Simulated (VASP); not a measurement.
# Th3N4 (R-3m) in VASP: single point with LDA

Aim: the single point of Th3N4 with LDA.

Everything below comes from runs of VASP 6.6.1. Logs are shortened: lines on timing, memory, paths and dates and some standing lists are left out, and cuts for length are marked.

**1. The cell of the first run**

It takes space group R-3m (No. 166, trigonal). Conventional cell: a = 3.875 Å, b = 3.875 Å, c = 27.390 Å, α = 90.00°, β = 90.00°, γ = 120.00°. Th (site symmetry -3m) has 6 N at 2.53 Å within 3.3 Å. Within 3.1 Å of Th (site symmetry 3m) lie 7 N at 2.31 to 2.91 Å. N (site symmetry 3m) has 6 Th at 2.53 to 2.91 Å and 3 N at 3.26 Å within 3.3 Å. Within 3.1 Å of N (site symmetry 3m) lie 4 Th at 2.31 to 2.47 Å and 3 N at 2.93 Å.

**2. Single point, LDA**

Contents of INCAR:

```
SYSTEM = Th3N4
PREC = Accurate
ENCUT = 520
EDIFF = 1E-7
ISMEAR = 0
SIGMA = 0.01
LREAL = .FALSE.
LASPH = .TRUE.
NELM = 80
ALGO = Normal
ISIF = 2
LWAVE = .FALSE.
LCHARG = .FALSE.
NBANDS = 37
```

Contents of KPOINTS:

```
regular mesh
0
G
  6 6 6
  0 0 0
```

Contents of POSCAR:

```
Th3N4
1.0
    1.9375000000      1.1186161466      9.1300000000
   -1.9375000000      1.1186161466      9.1300000000
    0.0000000000     -2.2372322931      9.1300000000
Th N
3 4
Direct
    0.0000000000      0.0000000000      0.0000000000
    0.2221000000      0.2221000000      0.2221000000
    0.7779000000      0.7779000000      0.7779000000
    0.3766000000      0.3766000000      0.3766000000
    0.6234000000      0.6234000000      0.6234000000
    0.1320000000      0.1320000000      0.1320000000
    0.8680000000      0.8680000000      0.8680000000
```

Potentials or basis: VASP PAW LDA potentials, release 64 (Th, N).

Launch:

```console
> cat potpaw_LDA.64/Th/POTCAR potpaw_LDA.64/N/POTCAR > POTCAR
> mpirun -np 1 vasp_std > vasp.out
```

OUTCAR:

```text
SYSTEM = Th3N4
   PREC = Accurate
   ENCUT = 520
   EDIFF = 1E-7
   ISMEAR = 0
   LREAL = .FALSE.
   LASPH = .TRUE.
   NELM = 80
   ISIF = 2

 ion  position               nearest neighbor table
   1  0.000  0.000  0.000-   5 2.53   5 2.53   4 2.53   4 2.53   5 2.53   4 2.53   2 3.78   3 3.78
                             2 3.78   3 3.78   2 3.78   3 3.78
   2  0.222  0.222  0.222-   7 2.31   7 2.31   7 2.31   6 2.47   3 3.77   3 3.77   3 3.77   1 3.78
                             1 3.78   1 3.78
   3  0.778  0.778  0.778-   6 2.31   6 2.31   6 2.31   7 2.47   2 3.77   2 3.77   2 3.77   1 3.78
                             1 3.78   1 3.78
   4  0.377  0.377  0.377-   1 2.53   1 2.53   1 2.53
   5  0.623  0.623  0.623-   1 2.53   1 2.53   1 2.53
   6  0.132  0.132  0.132-   3 2.31   3 2.31   3 2.31   2 2.47
   7  0.868  0.868  0.868-   2 2.31   2 2.31   2 2.31   3 2.47

  LATTYP: Found a trigonal (rhomboedric) cell.
 ALAT       =     9.4001121447
 COS(alpha) =     0.9150335744

  Lattice vectors:

 A1 = (   1.9375000000,   1.1186161466,   9.1300000000)
 A2 = (  -1.9375000000,   1.1186161466,   9.1300000000)
 A3 = (   0.0000000000,  -2.2372322931,   9.1300000000)

Analysis of symmetry for initial positions (statically):
=====================================================================
 Subroutine PRICEL returns:
 Original cell was already a primitive cell.

 Routine SETGRP: Setting up the symmetry group for a
 trigonal (rhombohedral) supercell.

 Subroutine GETGRP returns: Found 12 space group operations
 (whereof 12 operations were pure point group operations)
 out of a pool of 12 trial point group operations.

The static configuration has the point symmetry D_3d.

Analysis of symmetry for dynamics (positions and initial velocities):
=====================================================================
 Subroutine PRICEL returns:
 Original cell was already a primitive cell.

 Routine SETGRP: Setting up the symmetry group for a
 trigonal (rhombohedral) supercell.

 Subroutine GETGRP returns: Found 12 space group operations
 (whereof 12 operations were pure point group operations)
 out of a pool of 12 trial point group operations.

The dynamic configuration has the point symmetry D_3d.

 Subroutine INISYM returns: Found 12 space group operations
 (whereof 12 operations are pure point group operations),
 and found     1 'primitive' translations

----------------------------------------------------------------------------------------

                                     Primitive cell

  volume of cell :     118.7257

  direct lattice vectors                    reciprocal lattice vectors
     1.937500000  1.118616147  9.130000000     0.258064516  0.148993618  0.036509675
    -1.937500000  1.118616147  9.130000000    -0.258064516  0.148993618  0.036509675
     0.000000000 -2.237232293  9.130000000     0.000000000 -0.297987236  0.036509675

  length of vectors
     9.400112145  9.400112145  9.400112145     0.300215504  0.300215504  0.300215504

  position of ions in fractional coordinates (direct lattice)
     0.000000000  0.000000000  0.000000000
     0.222100000  0.222100000  0.222100000
     0.777900000  0.777900000  0.777900000
     0.376600000  0.376600000  0.376600000
     0.623400000  0.623400000  0.623400000
     0.132000000  0.132000000  0.132000000
     0.868000000  0.868000000  0.868000000

  ion indices of the primitive-cell ions
   primitive index   ion index
                 1           1
                 2           2
                 3           3
                 4           4
                 5           5
                 6           6
                 7           7

----------------------------------------------------------------------------------------

 KPOINTS: regular mesh

Automatic generation of k-mesh.
 Grid dimensions read from file:
 generate k-points for:    6    6    6

 Generating k-lattice:

  Cartesian coordinates                     Fractional coordinates (reciprocal lattice)
     0.043010753  0.024832270  0.006084946     0.166666667  0.000000000  0.000000000
    -0.043010753  0.024832270  0.006084946     0.000000000  0.166666667  0.000000000
     0.000000000 -0.049664539  0.006084946     0.000000000  0.000000000  0.166666667

  Length of vectors
     0.050035917  0.050035917  0.050035917

  Shift w.r.t. Gamma in fractional coordinates (k-lattice)
     0.000000000  0.000000000  0.000000000

 Subroutine IBZKPT returns following result:
 ===========================================

 Found     32 irreducible k-points:

 Following reciprocal coordinates:
            Coordinates               Weight
  0.000000  0.000000  0.000000      1.000000
  0.166667  0.000000  0.000000      6.000000
  0.333333  0.000000 -0.000000      6.000000
  0.500000  0.000000  0.000000      3.000000
  0.166667  0.166667  0.000000      6.000000
  0.333333  0.166667  0.000000     12.000000
[... 16 lines left out ...]
  0.500000  0.500000  0.166667      6.000000
 -0.333333  0.500000  0.166667     12.000000
 [... further k-points ...]
   k-points           NKPTS =     32   k-points in BZ     NKDIM =     32   number of bands    NBANDS=     37
   number of dos      NEDOS =    301   number of ions     NIONS =      7
   total plane-waves  NPLWV = 343000
   dimension x,y,z NGX =    70 NGY =   70 NGZ =   70
   dimension x,y,z NGXF=   140 NGYF=  140 NGZF=  140
   ions per type =               3   4
   NGX,Y,Z   is equivalent  to a cutoff of  12.38, 12.38, 12.38 a.u.
   NGXF,Y,Z  is equivalent  to a cutoff of  24.76, 24.76, 24.76 a.u.
 SYSTEM =  Th3N4
   PREC   = accura    normal or accurate (medium, high low for compatibility)
   ISTART =      0    job   : 0-new  1-cont  2-samecut
   ICHARG =      2    charge: 1-file 2-atom 10-const
   ISPIN  =      1    spin polarized calculation?
   LNONCOLLINEAR =      F non collinear calculations
   LSORBIT =      F    spin-orbit coupling
   LASPH  =      T    aspherical Exc in radial PAW
   ENCUT  =  520.0 eV  38.22 Ry    6.18 a.u.  17.48 17.48 17.48*2*pi/ulx,y,z
   NELM   =     80;   NELMIN=  2; NELMDL= -5     # of ELM steps
   EDIFF  = 0.1E-06   stopping-criterion for ELM
   LREAL  =      F    real-space projection
   EDIFFG = 0.1E-05   stopping-criterion for IOM
   NSW    =      0    number of steps for IOM
   IBRION =     -1    ionic relax: 0-MD 1-quasi-New 2-CG
   NFREE  =      0    steps in history (QN), initial steepest desc. (CG)
   ISIF   =      2    stress and relaxation
   ISYM   =      2    0-nonsym 1-usesym 2-fastsym
   POTIM  = 0.5000    time-step for ionic-motion
   TEBEG  =    0.0;   TEEND  =   0.0 temperature during run
   PSTRESS=    0.0 pullay stress
   NELECT =      56.0000    total number of electrons
   NUPDOWN=      -1.0000    fix difference up-down
   EMIN   =  10.00;   EMAX   =-10.00  energy-range for DOS
   EFERMI =   0.00;   METHOD = LEGACY
   ISMEAR =     0;   SIGMA  =   0.01  broadening in eV -4-tet -1-fermi 0-gaus
   EFERMI_NEDOS =   21; number of points for ismear=-14 and -15
   IALGO  =     38    algorithm
   IMIX   =      4    mixing-type and parameters
     AMIX     =   0.40;   BMIX     =  1.00
     AMIX_MAG =   1.60;   BMIX_MAG =  1.00
  volume/ion in A,a.u.               =      16.96       114.46
  Fermi-wavevector in a.u.,A,eV,Ry     =   1.274351  2.408175 22.095477  1.623972
  Thomas-Fermi vector in A             =   2.407124
   LORBIT       =      0    0 simple, 1 ext, 2 COOP (PROOUT), +10 PAW based schemes
   GGA     = CA    functional components
   LHFCALC =     F    Hartree Fock is set to
   AEXX    =    0.0000 exact exchange contribution
   IVDW    =     0    specifies the selected vdW correction
   LEPSILON=     F    determine dielectric tensor
   LRPA    =     F    only Hartree local field effects (RPA)
 non-spin polarized calculation
 Gauss-broadening in eV      SIGMA  =   0.01
  energy-cutoff  :      520.00
  volume of cell :      118.73
 maximum number of plane-waves:      3213
 NGX is ok and might be reduce to    70
   NGX = 35   NGY = 35   NGZ = 35

 number of electron      56.0000000 magnetization

 Free energy of the ion-electron system (eV)
  ---------------------------------------------------
  ext. energy  EPLUGINS =         0.00000000
  ---------------------------------------------------
  free energy    TOTEN  =       -72.92657989 eV

  energy without entropy =      -72.92657989  energy(sigma->0) =      -72.92657989

 E-fermi :   6.4804     XC(G=0): -11.4952

 val. band max:        6.3283852092   @ k =  -0.3333   0.3333   0.0000
 cond. band min:       7.7269337044   @ k =   0.5000   0.5000   0.0000
 fundamental gap:      1.3985484952
 Fermi energy:         6.4803624991

 k-point     1 :       0.0000    0.0000    0.0000
  band No.  band energies     occupation
      1     -31.5837      2.00000
      2     -31.4104      2.00000
      3     -31.3405      2.00000
      4     -11.0130      2.00000
      5     -10.7875      2.00000
      6      -9.3390      2.00000
[... 29 lines left out ...]
     36       9.8204      0.00000
     37      10.1972      0.00000

 k-point     2 :       0.1667    0.0000    0.0000
  band No.  band energies     occupation
      1     -31.5630      2.00000
      2     -31.3891      2.00000
      3     -31.3250      2.00000
      4     -11.0682      2.00000
      5     -10.7273      2.00000
      6      -9.9832      2.00000
[... 29 lines left out ...]
     36       9.9115      0.00000
     37      10.0835      0.00000

 k-point     3 :       0.3333    0.0000   -0.0000
  band No.  band energies     occupation
      1     -31.5217      2.00000
      2     -31.3423      2.00000
      3     -31.2973      2.00000
      4     -11.3588      2.00000
      5     -11.2597      2.00000
      6     -10.7370      2.00000
[... 29 lines left out ...]
     36       9.9874      0.00000
     37      10.2080      0.00000

 k-point     4 :       0.5000    0.0000    0.0000
  band No.  band energies     occupation
      1     -31.5012      2.00000
      2     -31.3140      2.00000
      3     -31.2876      2.00000
      4     -11.6252      2.00000
      5     -11.5765      2.00000
      6     -11.0443      2.00000
[... 29 lines left out ...]
     36      10.0794      0.00000
     37      10.1461      0.00000
[... 683 lines left out ...]
      1     -31.5012      2.00000
      2     -31.3145      2.00000
      3     -31.2872      2.00000
      4     -11.5277      2.00000
      5     -11.4524      2.00000
      6     -10.8455      2.00000
[... 29 lines left out ...]
     36       9.9367      0.00000
     37      10.2800      0.00000

 k-point    23 :       0.5000    0.5000    0.1667
  band No.  band energies     occupation
      1     -31.5210      2.00000
      2     -31.3458      2.00000
      3     -31.2945      2.00000
      4     -11.4091      2.00000
      5     -11.1602      2.00000
      6     -10.6227      2.00000
[... 29 lines left out ...]
     36       9.9660      0.00000
     37      10.2363      0.00000

 k-point    24 :      -0.3333    0.5000    0.1667
  band No.  band energies     occupation
      1     -31.5011      2.00000
      2     -31.3154      2.00000
      3     -31.2863      2.00000
      4     -11.5515      2.00000
      5     -11.4078      2.00000
      6     -10.8091      2.00000
[... 29 lines left out ...]
     36       9.9647      0.00000
     37      10.3409      0.00000

 [... further k-points ...]
[... 5 lines left out ...]
  --------------------------------------------------------------------------------------
  -------------------------------------------------------------------------------------
  Total       -4.7070592     -4.7070592     -4.7563142      0.0000000     -0.0000000      0.0000000
  in kB      -63.5207211    -63.5207211    -64.1854065      0.0000000     -0.0000000      0.0000000
  external PRESSURE =     -63.7422829 kB  Pullay stress =       0.0000000 kB

 VOLUME and BASIS-vectors are now :
 -----------------------------------------------------------------------------
  energy-cutoff  :      520.00
  volume of cell :      118.73
      direct lattice vectors                 reciprocal lattice vectors
     1.937500000  1.118616147  9.130000000     0.258064516  0.148993618  0.036509675
    -1.937500000  1.118616147  9.130000000    -0.258064516  0.148993618  0.036509675
     0.000000000 -2.237232293  9.130000000     0.000000000 -0.297987236  0.036509675

 POSITION                                       TOTAL-FORCE (eV/Angst)
 -----------------------------------------------------------------------------------
      0.00000      0.00000      0.00000         0.000000     -0.000000     -0.000000
      0.00000      0.00000      6.08332         0.000000     -0.000000     -0.101480
      0.00000      0.00000     21.30668         0.000000      0.000000      0.101480
      0.00000      0.00000     10.31507         0.000000      0.000000      0.025536
      0.00000      0.00000     17.07493         0.000000     -0.000000     -0.025536
      0.00000      0.00000      3.61548         0.000000      0.000000      0.162915
      0.00000      0.00000     23.77452         0.000000     -0.000000     -0.162915
 -----------------------------------------------------------------------------------
    total drift:                                0.000000      0.000000      0.000000

  FREE ENERGIE OF THE ION-ELECTRON SYSTEM (eV)
  ---------------------------------------------------
  free  energy   TOTEN  =       -72.9265798875 eV

  energy  without entropy=      -72.9265798875  energy(sigma->0) =      -72.92657989
```

It took 13 min on 1 thread of Intel Xeon Platinum 8375C at 2.90GHz (Ice Lake), shared host; peak memory 0.54 GiB.

What came out:

```yaml
Free_energy: -72.9266 eV
Pressure: -6.4 GPa
Largest_force: 0.163 eV/Å
Band_gap_on_the_k_mesh: 1.40 eV, indirect (least direct gap 1.83 eV)
```

Forces on the atoms (eV/Å):
```
Th   0.000  0.000  0.000
Th   0.000  0.000 -0.101
Th   0.000  0.000  0.101
N    0.000  0.000  0.026
N    0.000  0.000 -0.026
N    0.000  0.000  0.163
N    0.000  0.000 -0.163
```

Caveat: spin-orbit coupling is left out, which moves the levels of the heavy elements.
